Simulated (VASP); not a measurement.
# Si (Cm) in VASP: further runs

Runs on Si. Level: LDA. Tasks: single point.

Program: VASP 6.6.1. These are calculated values, not measurements. Logs are shortened: lines on timing, memory, paths and dates and some standing lists are left out, and cuts for length are marked.

## (1) The cell of the first run

Symmetry: Cm, No. 8, monoclinic system. Conventional cell: a = 6.585 Å, b = 3.802 Å, c = 12.686 Å, α = 90.00°, β = 97.46°, γ = 90.00°. Within 3.1 Å of Si (site symmetry m) lie 4 Si at 2.33 to 2.87 Å. Si (site symmetry m) has 4 Si at 2.33 to 2.35 Å within 3.1 Å. Si (site symmetry m) has 4 Si at 2.33 to 2.35 Å within 3.1 Å. Si (site symmetry m) has 4 Si at 2.33 to 2.35 Å within 3.1 Å. Si (site symmetry m) has 4 Si at 2.33 to 2.87 Å within 3.1 Å. Within 3.1 Å of Si (site symmetry m) lie 4 Si at 2.33 to 2.35 Å. Within 3.1 Å of Si (site symmetry m) lie 4 Si at 2.33 to 2.35 Å. Si (site symmetry m) has 4 Si at 2.33 to 2.35 Å within 3.1 Å.

## (2) Single point, LDA

The input, INCAR:

```
SYSTEM = Si
PREC     = Accurate       ! precision mode
ENCUT    = 520            ! plane-wave cutoff, eV
EDIFF    = 1E-6           ! SCF threshold, eV
ISMEAR   = 0              ! smearing method
SIGMA    = 0.03           ! smearing width, eV
LREAL    = .FALSE.        ! projectors in reciprocal space
LASPH    = .TRUE.         ! aspherical terms in the spheres
NELM     = 80             ! most SCF steps
ALGO     = Normal         ! electronic algorithm
ISIF     = 2              ! what is computed and relaxed
LWAVE    = .FALSE.        ! write WAVECAR
LCHARG   = .TRUE.         ! write CHGCAR
LELF     = .TRUE.         ! ELF
LVHAR    = .TRUE.       
NBANDS   = 26             ! bands
```

The input, KPOINTS:

```
regular mesh
0
G
  10 10 3
  0 0 0
```

The input, POSCAR:

```
Si
1.0
   -3.8019754850      0.0000000000      0.0000000000
   -1.9009877425     -3.2926073546      0.0000000000
   -1.4257408069     -0.8231518386     12.5782403681
Si
8
Direct
    0.1067041719      0.1067041719      0.9065166459
    0.2317041719      0.2317041719      0.4065166459
    0.6275375052      0.6275375052      0.1565166459
    0.5025375052      0.5025375052      0.6565166459
    0.3099624948      0.3099624948      0.0934833541
    0.1849624948      0.1849624948      0.5934833541
    0.5807958281      0.5807958281      0.3434833541
    0.4557958281      0.4557958281      0.8434833541
```

Potentials or basis: VASP PAW LDA potentials, release 64 (Si).

Launch:

```console
cat potpaw_LDA.64/Si/POTCAR > POTCAR
mpirun -np 1 vasp_std > vasp.out
```

OUTCAR:

```text
SYSTEM = Si
   PREC = Accurate
   ENCUT = 520
   EDIFF = 1E-6
   ISMEAR = 0
   LREAL = .FALSE.
   LASPH = .TRUE.
   NELM = 80
   ISIF = 2

 ion  position               nearest neighbor table
   1  0.107  0.107  0.907-   8 2.33   8 2.33   8 2.33   5 2.87
   2  0.232  0.232  0.407-   7 2.33   7 2.33   7 2.33   6 2.35
   3  0.628  0.628  0.157-   5 2.33   5 2.33   5 2.33   7 2.35
   4  0.503  0.503  0.657-   6 2.33   6 2.33   6 2.33   8 2.35
   5  0.310  0.310  0.093-   3 2.33   3 2.33   3 2.33   1 2.87
   6  0.185  0.185  0.593-   4 2.33   4 2.33   4 2.33   2 2.35
   7  0.581  0.581  0.343-   2 2.33   2 2.33   2 2.33   3 2.35
   8  0.456  0.456  0.843-   1 2.33   1 2.33   1 2.33   4 2.35

  LATTYP: Found a base centered monoclinic cell.
 ALAT       =     6.5852147092
 B/A-ratio  =     0.5773502692
 C/A-ratio  =     1.9263640897
 COS(beta)  =    -0.1297781667

  Lattice vectors:

 A1 = (   3.8019754850,   0.0000000000,   0.0000000000)
 A2 = (   1.9009877425,   3.2926073546,   0.0000000000)
 A3 = (  -1.4257408069,  -0.8231518386,  12.5782403681)

Analysis of symmetry for initial positions (statically):
=====================================================================
 Subroutine PRICEL returns:
 Original cell was already a primitive cell.

 Routine SETGRP: Setting up the symmetry group for a
 base centered monoclinic supercell.

 Subroutine GETGRP returns: Found  2 space group operations
 (whereof  2 operations were pure point group operations)
 out of a pool of  4 trial point group operations.

The static configuration has the point symmetry C_1h.

Analysis of symmetry for dynamics (positions and initial velocities):
=====================================================================
 Subroutine PRICEL returns:
 Original cell was already a primitive cell.

 Routine SETGRP: Setting up the symmetry group for a
 base centered monoclinic supercell.

 Subroutine GETGRP returns: Found  2 space group operations
 (whereof  2 operations were pure point group operations)
 out of a pool of  4 trial point group operations.

The dynamic configuration has the point symmetry C_1h.

 Subroutine INISYM returns: Found  2 space group operations
 (whereof  2 operations are pure point group operations),
 and found     1 'primitive' translations

----------------------------------------------------------------------------------------

                                     Primitive cell
[... 102 lines left out ...]
   NELM   =     80;   NELMIN=  2; NELMDL= -5     # of ELM steps
   EDIFF  = 0.1E-05   stopping-criterion for ELM
   LREAL  =      F    real-space projection
   EDIFFG = 0.1E-04   stopping-criterion for IOM
   NSW    =      0    number of steps for IOM
   IBRION =     -1    ionic relax: 0-MD 1-quasi-New 2-CG
   NFREE  =      0    steps in history (QN), initial steepest desc. (CG)
   ISIF   =      2    stress and relaxation
   ISYM   =      2    0-nonsym 1-usesym 2-fastsym
   POTIM  = 0.5000    time-step for ionic-motion
   TEBEG  =    0.0;   TEEND  =   0.0 temperature during run
   PSTRESS=    0.0 pullay stress
   NELECT =      32.0000    total number of electrons
   NUPDOWN=      -1.0000    fix difference up-down
   EMIN   =  10.00;   EMAX   =-10.00  energy-range for DOS
   EFERMI =   0.00;   METHOD = LEGACY
   ISMEAR =     0;   SIGMA  =   0.03  broadening in eV -4-tet -1-fermi 0-gaus
   EFERMI_NEDOS =   21; number of points for ismear=-14 and -15
   IALGO  =     38    algorithm
   IMIX   =      4    mixing-type and parameters
     AMIX     =   0.40;   BMIX     =  1.00
     AMIX_MAG =   1.60;   BMIX_MAG =  1.00
  volume/ion in A,a.u.               =      19.68       132.82
  Fermi-wavevector in a.u.,A,eV,Ry     =   0.962502  1.818866 12.604582  0.926411
  Thomas-Fermi vector in A             =   2.091967
   LORBIT       =      0    0 simple, 1 ext, 2 COOP (PROOUT), +10 PAW based schemes
   GGA     = CA    functional components
   LHFCALC =     F    Hartree Fock is set to
   AEXX    =    0.0000 exact exchange contribution
   IVDW    =     0    specifies the selected vdW correction
   LEPSILON=     F    determine dielectric tensor
   LRPA    =     F    only Hartree local field effects (RPA)
 non-spin polarized calculation
 Gauss-broadening in eV      SIGMA  =   0.03
  energy-cutoff  :      520.00
  volume of cell :      157.46
 maximum number of plane-waves:      4260
   NGX = 15   NGY = 15   NGZ = 47

 number of electron      31.9999999 magnetization

 Free energy of the ion-electron system (eV)
  ---------------------------------------------------
  ext. energy  EPLUGINS =         0.00000000
  ---------------------------------------------------
  free energy    TOTEN  =       -46.35905959 eV

  energy without entropy =      -46.35784560  energy(sigma->0) =      -46.35845260

 E-fermi :   5.9370     XC(G=0):  -9.7035

 val. band max:        5.9360133703   @ k =  -0.4000   0.4000   0.3333
 cond. band min:       5.9375188555   @ k =  -0.4000   0.5000   0.3333
 fundamental gap:      0.0015054852
 Fermi energy:         5.9369845192

 k-point     1 :       0.0000    0.0000    0.0000
  band No.  band energies     occupation
      1      -6.1152      2.00000
      2      -5.3588      2.00000
      3      -5.2839      2.00000
      4      -3.8347      2.00000
      5      -0.9771      2.00000
      6       1.8478      2.00000
[... 685 lines left out ...]
     25      10.6701      0.00000
     26      10.9108      0.00000

 [... further k-points ...]
[... 5 lines left out ...]
  --------------------------------------------------------------------------------------
  -------------------------------------------------------------------------------------
  Total       -1.8212868     -0.6412024     -0.2386433     -1.0219830      1.6565758      2.8692734
  in kB      -18.5318925     -6.5243402     -2.4282344    -10.3988453     16.8559307     29.1953284
  external PRESSURE =      -9.1614890 kB  Pullay stress =       0.0000000 kB

 VOLUME and BASIS-vectors are now :
 -----------------------------------------------------------------------------
  energy-cutoff  :      520.00
  volume of cell :      157.46
      direct lattice vectors                 reciprocal lattice vectors
    -3.801975485  0.000000000  0.000000000    -0.263021159  0.151855337 -0.019875594
    -1.900987742 -3.292607355  0.000000000     0.000000000 -0.303710674 -0.019875594
    -1.425740807 -0.823151839 12.578240368     0.000000000  0.000000000  0.079502376

 POSITION                                       TOTAL-FORCE (eV/Angst)
 -----------------------------------------------------------------------------------
     -1.90099     -1.09754     11.40238        -0.675496     -0.389998      0.710135
     -1.90099     -1.09754      5.11326        -0.003134     -0.001809     -0.013483
     -3.80198     -2.19507      1.96870        -0.122152     -0.070524     -0.042762
     -3.80198     -2.19507      8.25782        -0.130290     -0.075223     -0.206173
     -1.90099     -1.09754      1.17586         0.910454      0.525651     -0.641492
     -1.90099     -1.09754      7.46498        -0.013042     -0.007530      0.041245
     -3.80198     -2.19507      4.32042         0.048980      0.028279      0.085783
     -3.80198     -2.19507     10.60954        -0.015320     -0.008845      0.066745
 -----------------------------------------------------------------------------------
    total drift:                                0.000040      0.000023     -0.000031

  FREE ENERGIE OF THE ION-ELECTRON SYSTEM (eV)
  ---------------------------------------------------
  free  energy   TOTEN  =       -46.3590595903 eV

  energy  without entropy=      -46.3578456001  energy(sigma->0) =      -46.35845260
```

stdout:

```text
POSCAR found type information on POSCAR Si
 POSCAR found :  1 types and       8 ions
 scaLAPACK will be used
 LDA part: xc-table for (Slater(with rela. corr.)+CA(PZ))
 , standard interpolation
 POSCAR, INCAR and KPOINTS ok, starting setup
 FFT: planning ... GRIDC
 FFT: planning ... GRID_SOFT
 FFT: planning ... GRID
 WAVECAR not read
 entering main loop
```

It used 660 s of CPU time on 1 thread of AMD EPYC 7R13 Processor (Zen 3), with other jobs on the host.

What came out:

```yaml
Free_energy: -46.3591 eV
Pressure: -0.9 GPa
Largest_force: 1.232 eV/Å
Band_gap_on_the_k_mesh: zero (band 16 reaches 6.25 eV, above the bottom of band 17 at 5.60 eV)
```

Forces in eV/Å, atoms in the order of the input:
```
Si  -0.675 -0.390  0.710
Si  -0.003 -0.002 -0.013
Si  -0.122 -0.071 -0.043
Si  -0.130 -0.075 -0.206
Si   0.910  0.526 -0.641
Si  -0.013 -0.008  0.041
Si   0.049  0.028  0.086
Si  -0.015 -0.009  0.067
```

Stress tensor (GPa, compression positive):
```
-1.85 -1.04  2.92
-1.04 -0.65  1.69
 2.92  1.69 -0.24
```

Levels at points of the mesh, in eV from the Fermi level:
```csv
k point,band 13,band 14,band 15,band 16,band 17,band 18,band 19,band 20
"(0.00, 0.00, 0.00)",-0.27,-0.05,0.07,0.27,1.49,1.62,2.16,2.44
"(0.50, 0.00, 0.00)",-2.38,-1.77,-1.56,-1.18,0.00,0.75,1.04,1.62
"(0.50, 0.50, 0.00)",-2.22,-2.17,-1.22,-1.11,-0.07,0.61,1.11,1.45
```

Caveat: forces of over 1 eV/Å act on the atoms, so gaps and moduli don't describe the material at rest.

## (3) Single point, LDA

The input, INCAR:

```
SYSTEM = Si
  PREC = Accurate
  ENCUT = 520
  EDIFF = 1E-7
  ISMEAR = 0
  SIGMA = 0.03
  LREAL = .False.
  LASPH = .True.
  NELM = 80
  ALGO = Normal
  ISIF = 2
  LWAVE = .False.
  LCHARG = .False.
  GGA = CA
  NBANDS = 26
```

The input, KPOINTS:

```
regular mesh
0
Gamma
  10 10 3
  0 0 0
```

The input, POSCAR:

```
Si
1.0
   -3.8019754850      0.0000000000      0.0000000000
   -1.9009877425     -3.2926073546      0.0000000000
   -2.3764247769     -1.3720294847     12.5782403681
Si
8
Direct
   -0.0444121530     -0.0444121530      0.9065166459
    0.1639378470      0.1639378470      0.4065166459
    0.6014461803      0.6014461803      0.1565166459
    0.3930961803      0.3930961803      0.6565166459
    0.2943788197      0.2943788197      0.0934833541
    0.0860288197      0.0860288197      0.5934833541
    0.5235371530      0.5235371530      0.3434833541
    0.3151871530      0.3151871530      0.8434833541
```

Potentials or basis: VASP PAW LDA potentials, release 64 (Si).

Launch:

```console
cat potpaw_LDA.64/Si/POTCAR > POTCAR
mpirun -np 1 vasp_std > vasp.out
```

It took 7.9 min on 1 thread of AMD EPYC 7R13 (Zen 3), shared host; peak memory 0.32 GiB.

It converged, with:

| Quantity | Value |
| --- | --- |
| Free energy | -46.1969 eV |
| Pressure | -0.9 GPa |
| Largest force | 0.703 eV/Å |
| Band gap on the k mesh | zero (band 16 reaches 6.28 eV, above the bottom of band 17 at 5.65 eV) |

Forces in eV/Å, atoms in the order of the input:
```
Si   0.107  0.062  0.653
Si   0.004  0.002  0.005
Si   0.065  0.037  0.028
Si   0.081  0.047 -0.183
Si  -0.334 -0.193 -0.588
Si   0.007  0.004  0.020
Si   0.055  0.032  0.056
Si   0.016  0.009  0.010
```

Stress tensor (GPa, compression positive):
```
-0.96  1.07 -0.63
 1.07 -2.19 -0.36
-0.63 -0.36  0.33
```

Levels at points of the mesh, in eV from the Fermi level:
```tsv
k point	band 13	band 14	band 15	band 16	band 17	band 18	band 19	band 20
(0.00, 0.00, 0.00)	-0.03	0.06	0.19	0.39	1.61	1.70	2.32	2.54
(0.50, 0.00, 0.00)	-2.29	-1.63	-1.41	-0.67	-0.14	0.87	1.06	1.70
(0.50, 0.50, 0.00)	-2.09	-2.08	-1.28	-1.09	0.15	0.93	1.21	1.98
```
